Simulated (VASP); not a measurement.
# TaTiCN (R3m) in VASP: single point with PBEsol

Aim: the single point of TaTiCN with PBEsol.

Program: VASP 6.6.1. These are calculated values, not measurements. Logs are shortened: lines on timing, memory, paths and dates and some standing lists are left out, and cuts for length are marked.

### Step 1. The cell of the first run

Symmetry: R3m, No. 160, trigonal system. The conventional cell has a = 3.093 Å, b = 3.093 Å, c = 15.254 Å, α = 90.00°, β = 90.00°, γ = 120.00°. Within 2.8 Å of Ti (site symmetry 3m) lie 3 C at 2.14 Å and 3 N at 2.23 Å. Within 3.3 Å of Ta (site symmetry 3m) lie 3 C at 2.18 Å and 3 N at 2.23 Å and 6 Ti at 3.01 to 3.20 Å and 6 Ta at 3.09 Å. C (site symmetry 3m) has 3 Ti at 2.14 Å and 3 Ta at 2.18 Å within 2.8 Å. Within 2.9 Å of N (site symmetry 3m) lie 3 Ti at 2.23 Å and 3 Ta at 2.23 Å.

### Step 2. Single point, PBEsol

Input file INCAR:

```
SYSTEM = TaTiCN
ALGO = Normal
EDIFF = 1E-6
ENCUT = 600
GGA = PS
GGA_COMPAT = .False.
ISIF = 2
ISMEAR = -1
LASPH = .True.
LCHARG = .True.
LELF = .True.
LREAL = .False.
LVHAR = .True.
LWAVE = .False.
NBANDS = 24
NELM = 120
PREC = Accurate
SIGMA = 0.1
```

Input file KPOINTS:

```
k-points
0
Gamma
  9 9 9
  0 0 0
```

Input file POSCAR:

```
TaTiCN
1.0
    1.5465851300      0.8929213411      5.0847664400
   -1.5465851300      0.8929213411      5.0847664400
    0.0000000000     -1.7858426823      5.0847664400
Ti Ta C N
1 1 1 1
Direct
    0.2543920000      0.2543920000      0.2543920000
    0.7469409967      0.7469409967      0.7469409967
    0.9979559967      0.9979559967      0.9979559967
    0.5007100033      0.5007100033      0.5007100033
```

Potentials or basis: VASP PAW PBE potentials, release 64 (Ti_sv, Ta_pv, C, N).

On the command line:

```console
$ cat potpaw_PBE.64/Ti_sv/POTCAR potpaw_PBE.64/Ta_pv/POTCAR potpaw_PBE.64/C/POTCAR potpaw_PBE.64/N/POTCAR > POTCAR
$ mpirun -np 1 vasp_std > vasp.out
```

OUTCAR:

```text
SYSTEM = TaTiCN
   EDIFF = 1E-6
   ENCUT = 600
   GGA = PS
   ISIF = 2
   ISMEAR = -1
   LASPH = .True.
   LREAL = .False.
   NELM = 120
   PREC = Accurate

 ion  position               nearest neighbor table
   1  0.254  0.254  0.254-   3 2.14   3 2.14   3 2.14   4 2.23   4 2.23   4 2.23   2 3.01   2 3.01
                             2 3.01   2 3.20   2 3.20   2 3.20
   2  0.747  0.747  0.747-   3 2.18   3 2.18   3 2.18   4 2.23   4 2.23   4 2.23   1 3.01   1 3.01
                             1 3.01   1 3.20   1 3.20   1 3.20
   3  0.998  0.998  0.998-   1 2.14   1 2.14   1 2.14   2 2.18   2 2.18   2 2.18
   4  0.501  0.501  0.501-   1 2.23   1 2.23   1 2.23   2 2.23   2 2.23   2 2.23

  LATTYP: Found a trigonal (rhomboedric) cell.
 ALAT       =     5.3892563341
 COS(alpha) =     0.8352899972

  Lattice vectors:

 A1 = (   1.5465851300,   0.8929213411,   5.0847664400)
 A2 = (  -1.5465851300,   0.8929213411,   5.0847664400)
 A3 = (   0.0000000000,  -1.7858426823,   5.0847664400)

Analysis of symmetry for initial positions (statically):
=====================================================================
 Subroutine PRICEL returns:
 Original cell was already a primitive cell.

 Routine SETGRP: Setting up the symmetry group for a
 trigonal (rhombohedral) supercell.

 Subroutine GETGRP returns: Found  6 space group operations
 (whereof  6 operations were pure point group operations)
 out of a pool of 12 trial point group operations.

The static configuration has the point symmetry C_3v.

Analysis of symmetry for dynamics (positions and initial velocities):
=====================================================================
 Subroutine PRICEL returns:
 Original cell was already a primitive cell.

 Routine SETGRP: Setting up the symmetry group for a
 trigonal (rhombohedral) supercell.

 Subroutine GETGRP returns: Found  6 space group operations
 (whereof  6 operations were pure point group operations)
 out of a pool of 12 trial point group operations.

The dynamic configuration has the point symmetry C_3v.

 Subroutine INISYM returns: Found  6 space group operations
 (whereof  6 operations are pure point group operations),
 and found     1 'primitive' translations

----------------------------------------------------------------------------------------

                                     Primitive cell

  volume of cell :      42.1317

  direct lattice vectors                    reciprocal lattice vectors
     1.546585130  0.892921341  5.084766440     0.323292905  0.186653246  0.065555289
    -1.546585130  0.892921341  5.084766440    -0.323292905  0.186653246  0.065555289
     0.000000000 -1.785842682  5.084766440     0.000000000 -0.373306492  0.065555289

  length of vectors
     5.389256334  5.389256334  5.389256334     0.379018776  0.379018776  0.379018776

  position of ions in fractional coordinates (direct lattice)
     0.254392000  0.254392000  0.254392000
     0.746940997  0.746940997  0.746940997
     0.997955997  0.997955997  0.997955997
     0.500710003  0.500710003  0.500710003

  ion indices of the primitive-cell ions
   primitive index   ion index
                 1           1
                 2           2
                 3           3
                 4           4

----------------------------------------------------------------------------------------

 KPOINTS: k-points

Automatic generation of k-mesh.
 Grid dimensions read from file:
 generate k-points for:    9    9    9

 Generating k-lattice:

  Cartesian coordinates                     Fractional coordinates (reciprocal lattice)
     0.035921434  0.020739250  0.007283921     0.111111111  0.000000000  0.000000000
    -0.035921434  0.020739250  0.007283921     0.000000000  0.111111111  0.000000000
     0.000000000 -0.041478499  0.007283921     0.000000000  0.000000000  0.111111111

  Length of vectors
     0.042113197  0.042113197  0.042113197

  Shift w.r.t. Gamma in fractional coordinates (k-lattice)
     0.000000000  0.000000000  0.000000000

 Subroutine IBZKPT returns following result:
 ===========================================

 Found     85 irreducible k-points:

 Following reciprocal coordinates:
            Coordinates               Weight
  0.000000  0.000000  0.000000      1.000000
  0.111111  0.000000  0.000000      6.000000
  0.222222  0.000000  0.000000      6.000000
  0.333333  0.000000  0.000000      6.000000
  0.444444  0.000000  0.000000      6.000000
  0.111111  0.111111  0.000000      6.000000
[... 16 lines left out ...]
 -0.333333  0.333333  0.000000      6.000000
  0.444444  0.444444  0.000000      6.000000
 [... further k-points ...]
   k-points           NKPTS =     85   k-points in BZ     NKDIM =     85   number of bands    NBANDS=     24
   number of dos      NEDOS =    301   number of ions     NIONS =      4
   total plane-waves  NPLWV = 110592
   dimension x,y,z NGX =    48 NGY =   48 NGZ =   48
   dimension x,y,z NGXF=    96 NGYF=   96 NGZF=   96
   ions per type =               1   1   1   1
   NGX,Y,Z   is equivalent  to a cutoff of  14.81, 14.81, 14.81 a.u.
   NGXF,Y,Z  is equivalent  to a cutoff of  29.61, 29.61, 29.61 a.u.
 SYSTEM =  TaTiCN
   PREC   = accura    normal or accurate (medium, high low for compatibility)
   ISTART =      0    job   : 0-new  1-cont  2-samecut
   ICHARG =      2    charge: 1-file 2-atom 10-const
   ISPIN  =      1    spin polarized calculation?
   LNONCOLLINEAR =      F non collinear calculations
   LSORBIT =      F    spin-orbit coupling
   LASPH  =      T    aspherical Exc in radial PAW
   ENCUT  =  600.0 eV  44.10 Ry    6.64 a.u.  10.76 10.76 10.76*2*pi/ulx,y,z
   NELM   =    120;   NELMIN=  2; NELMDL= -5     # of ELM steps
   EDIFF  = 0.1E-05   stopping-criterion for ELM
   LREAL  =      F    real-space projection
   EDIFFG = 0.1E-04   stopping-criterion for IOM
   NSW    =      0    number of steps for IOM
   IBRION =     -1    ionic relax: 0-MD 1-quasi-New 2-CG
   NFREE  =      0    steps in history (QN), initial steepest desc. (CG)
   ISIF   =      2    stress and relaxation
   ISYM   =      2    0-nonsym 1-usesym 2-fastsym
   POTIM  = 0.5000    time-step for ionic-motion
   TEBEG  =    0.0;   TEEND  =   0.0 temperature during run
   PSTRESS=    0.0 pullay stress
   NELECT =      32.0000    total number of electrons
   NUPDOWN=      -1.0000    fix difference up-down
   EMIN   =  10.00;   EMAX   =-10.00  energy-range for DOS
   EFERMI =   0.00;   METHOD = LEGACY
   ISMEAR =    -1;   SIGMA  =   0.10  broadening in eV -4-tet -1-fermi 0-gaus
   EFERMI_NEDOS =   21; number of points for ismear=-14 and -15
   IALGO  =     38    algorithm
   IMIX   =      4    mixing-type and parameters
     AMIX     =   0.40;   BMIX     =  1.00
     AMIX_MAG =   1.60;   BMIX_MAG =  1.00
  volume/ion in A,a.u.               =      10.53        71.08
  Fermi-wavevector in a.u.,A,eV,Ry     =   1.493671  2.822630 30.355335  2.231054
  Thomas-Fermi vector in A             =   2.606042
   LORBIT       =      0    0 simple, 1 ext, 2 COOP (PROOUT), +10 PAW based schemes
   GGA     = PS    functional components
   LHFCALC =     F    Hartree Fock is set to
   AEXX    =    0.0000 exact exchange contribution
   IVDW    =     0    specifies the selected vdW correction
   LEPSILON=     F    determine dielectric tensor
   LRPA    =     F    only Hartree local field effects (RPA)
 non-spin polarized calculation
  energy-cutoff  :      600.00
  volume of cell :       42.13
 maximum number of plane-waves:      1425
 NGX is ok and might be reduce to    48
   NGX = 21   NGY = 21   NGZ = 21

 number of electron      32.0000001 magnetization

 Free energy of the ion-electron system (eV)
  ---------------------------------------------------
  ext. energy  EPLUGINS =         0.00000000
  ---------------------------------------------------
  free energy    TOTEN  =       -43.97211597 eV

  energy without entropy =      -43.93308167  energy(sigma->0) =      -43.95259882

 E-fermi :   9.2861     XC(G=0): -13.1411

 val. band max:        9.2707378924   @ k =   0.1111   0.0000   0.0000
 cond. band min:       9.2992250185   @ k =   0.2222   0.2222   0.1111
 fundamental gap:      0.0284871261
 Fermi energy:         9.2861409381

 k-point     1 :       0.0000    0.0000    0.0000
  band No.  band energies     occupation
      1     -48.0323      2.00000
      2     -26.1757      2.00000
      3     -25.7755      2.00000
      4     -25.7755      2.00000
      5     -24.4421      2.00000
      6     -24.2200      2.00000
[... 16 lines left out ...]
     23      12.5682      0.00000
     24      13.8062      0.00000

 k-point     2 :       0.1111    0.0000    0.0000
  band No.  band energies     occupation
      1     -48.0272      2.00000
      2     -26.1554      2.00000
      3     -25.8556      2.00000
      4     -25.7931      2.00000
      5     -24.4411      2.00000
      6     -24.2623      2.00000
[... 16 lines left out ...]
     23      12.5318      0.00000
     24      14.6961      0.00000

 k-point     3 :       0.2222    0.0000    0.0000
  band No.  band energies     occupation
      1     -48.0141      2.00000
      2     -26.1041      2.00000
      3     -26.0526      2.00000
      4     -25.8375      2.00000
      5     -24.4392      2.00000
      6     -24.3679      2.00000
[... 16 lines left out ...]
     23      12.9812      0.00000
     24      15.3338      0.00000

 k-point     4 :       0.3333    0.0000    0.0000
  band No.  band energies     occupation
      1     -47.9992      2.00000
      2     -26.2709      2.00000
      3     -26.0425      2.00000
      4     -25.8874      2.00000
      5     -24.4868      2.00000
      6     -24.4362      2.00000
[... 16 lines left out ...]
     23      13.2188      0.00000
     24      15.7353      0.00000

 k-point     5 :       0.4444    0.0000    0.0000
  band No.  band energies     occupation
      1     -47.9894      2.00000
      2     -26.4082      2.00000
      3     -26.0026      2.00000
      4     -25.9197      2.00000
      5     -24.5622      2.00000
      6     -24.4356      2.00000
[... 451 lines left out ...]
 k-point    22 :      -0.4444    0.3333   -0.0000
  band No.  band energies     occupation
      1     -47.9851      2.00000
      2     -26.3370      2.00000
      3     -26.0869      2.00000
      4     -26.0019      2.00000
      5     -24.5010      2.00000
      6     -24.4167      2.00000
[... 16 lines left out ...]
     23      13.7479      0.00000
     24      15.6712      0.00000

 k-point    23 :      -0.3333    0.3333    0.0000
  band No.  band energies     occupation
      1     -47.9825      2.00000
      2     -26.2385      2.00000
      3     -26.2309      2.00000
      4     -25.9895      2.00000
      5     -24.4633      2.00000
      6     -24.4497      2.00000
[... 16 lines left out ...]
     23      13.9143      0.00000
     24      15.6885      0.00000

 k-point    24 :       0.4444    0.4444    0.0000
  band No.  band energies     occupation
      1     -47.9894      2.00000
      2     -26.4208      2.00000
      3     -26.0224      2.00000
      4     -25.9224      2.00000
      5     -24.5411      2.00000
      6     -24.4136      2.00000
[... 16 lines left out ...]
     23      13.7195      0.00000
     24      15.6026      0.00000

 [... further k-points ...]
[... 5 lines left out ...]
  --------------------------------------------------------------------------------------
  -------------------------------------------------------------------------------------
  Total       -2.0938082     -2.0938082     -2.3515693      0.0000000      0.0000000      0.0000000
  in kB      -79.6229347    -79.6229347    -89.4250260      0.0000000      0.0000000      0.0000000
  external PRESSURE =     -82.8902985 kB  Pullay stress =       0.0000000 kB

 VOLUME and BASIS-vectors are now :
 -----------------------------------------------------------------------------
  energy-cutoff  :      600.00
  volume of cell :       42.13
      direct lattice vectors                 reciprocal lattice vectors
     1.546585130  0.892921341  5.084766440     0.323292905  0.186653246  0.065555289
    -1.546585130  0.892921341  5.084766440    -0.323292905  0.186653246  0.065555289
     0.000000000 -1.785842682  5.084766440     0.000000000 -0.373306492  0.065555289

 POSITION                                       TOTAL-FORCE (eV/Angst)
 -----------------------------------------------------------------------------------
      0.00000     -0.00000      3.88057         0.000000      0.000000     -0.089563
      0.00000     -0.00000     11.39406         0.000000     -0.000000      0.110343
      0.00000     -0.00000     15.22312         0.000000     -0.000000      0.014844
      0.00000     -0.00000      7.63798         0.000000      0.000000     -0.035624
 -----------------------------------------------------------------------------------
    total drift:                               -0.000000     -0.000000     -0.000358

  FREE ENERGIE OF THE ION-ELECTRON SYSTEM (eV)
  ---------------------------------------------------
  free  energy   TOTEN  =       -43.9721159746 eV

  energy  without entropy=      -43.9330816739  energy(sigma->0) =      -43.95259882
```

Run time: 3.6 min. Hardware: 1 thread of AMD EPYC 9R45 (Zen 5), shared host; peak memory 0.37 GiB.

What came out:

| Item | Value |
| --- | --- |
| Free energy | -43.9721 eV |
| Pressure | -8.3 GPa |
| Largest force | 0.110 eV/Å |
| Band gap on the k mesh | zero (bands 16 and 17 overlap by 1.44 eV) |

Forces in eV/Å, atoms in the order of the input:
```
Ti   0.000  0.000 -0.090
Ta   0.000  0.000  0.110
C    0.000  0.000  0.015
N    0.000  0.000 -0.036
```

Levels at points of the mesh, in eV from the Fermi level:
```
           k point  band 13  band 14  band 15  band 16  band 17  band 18  band 19  band 20
(0.00, 0.00, 0.00)    -1.41    -1.23    -1.23    -0.78    -0.78    -0.77     0.74     0.74
```

Caveat: the cell stands under tension; the PAW data sets were made with another functional, which shifts forces and pressure a little; spin-orbit coupling is left out, which moves the levels of the heavy elements.

The gap in the log of VASP goes by the Fermi energy; the results here count the filled bands.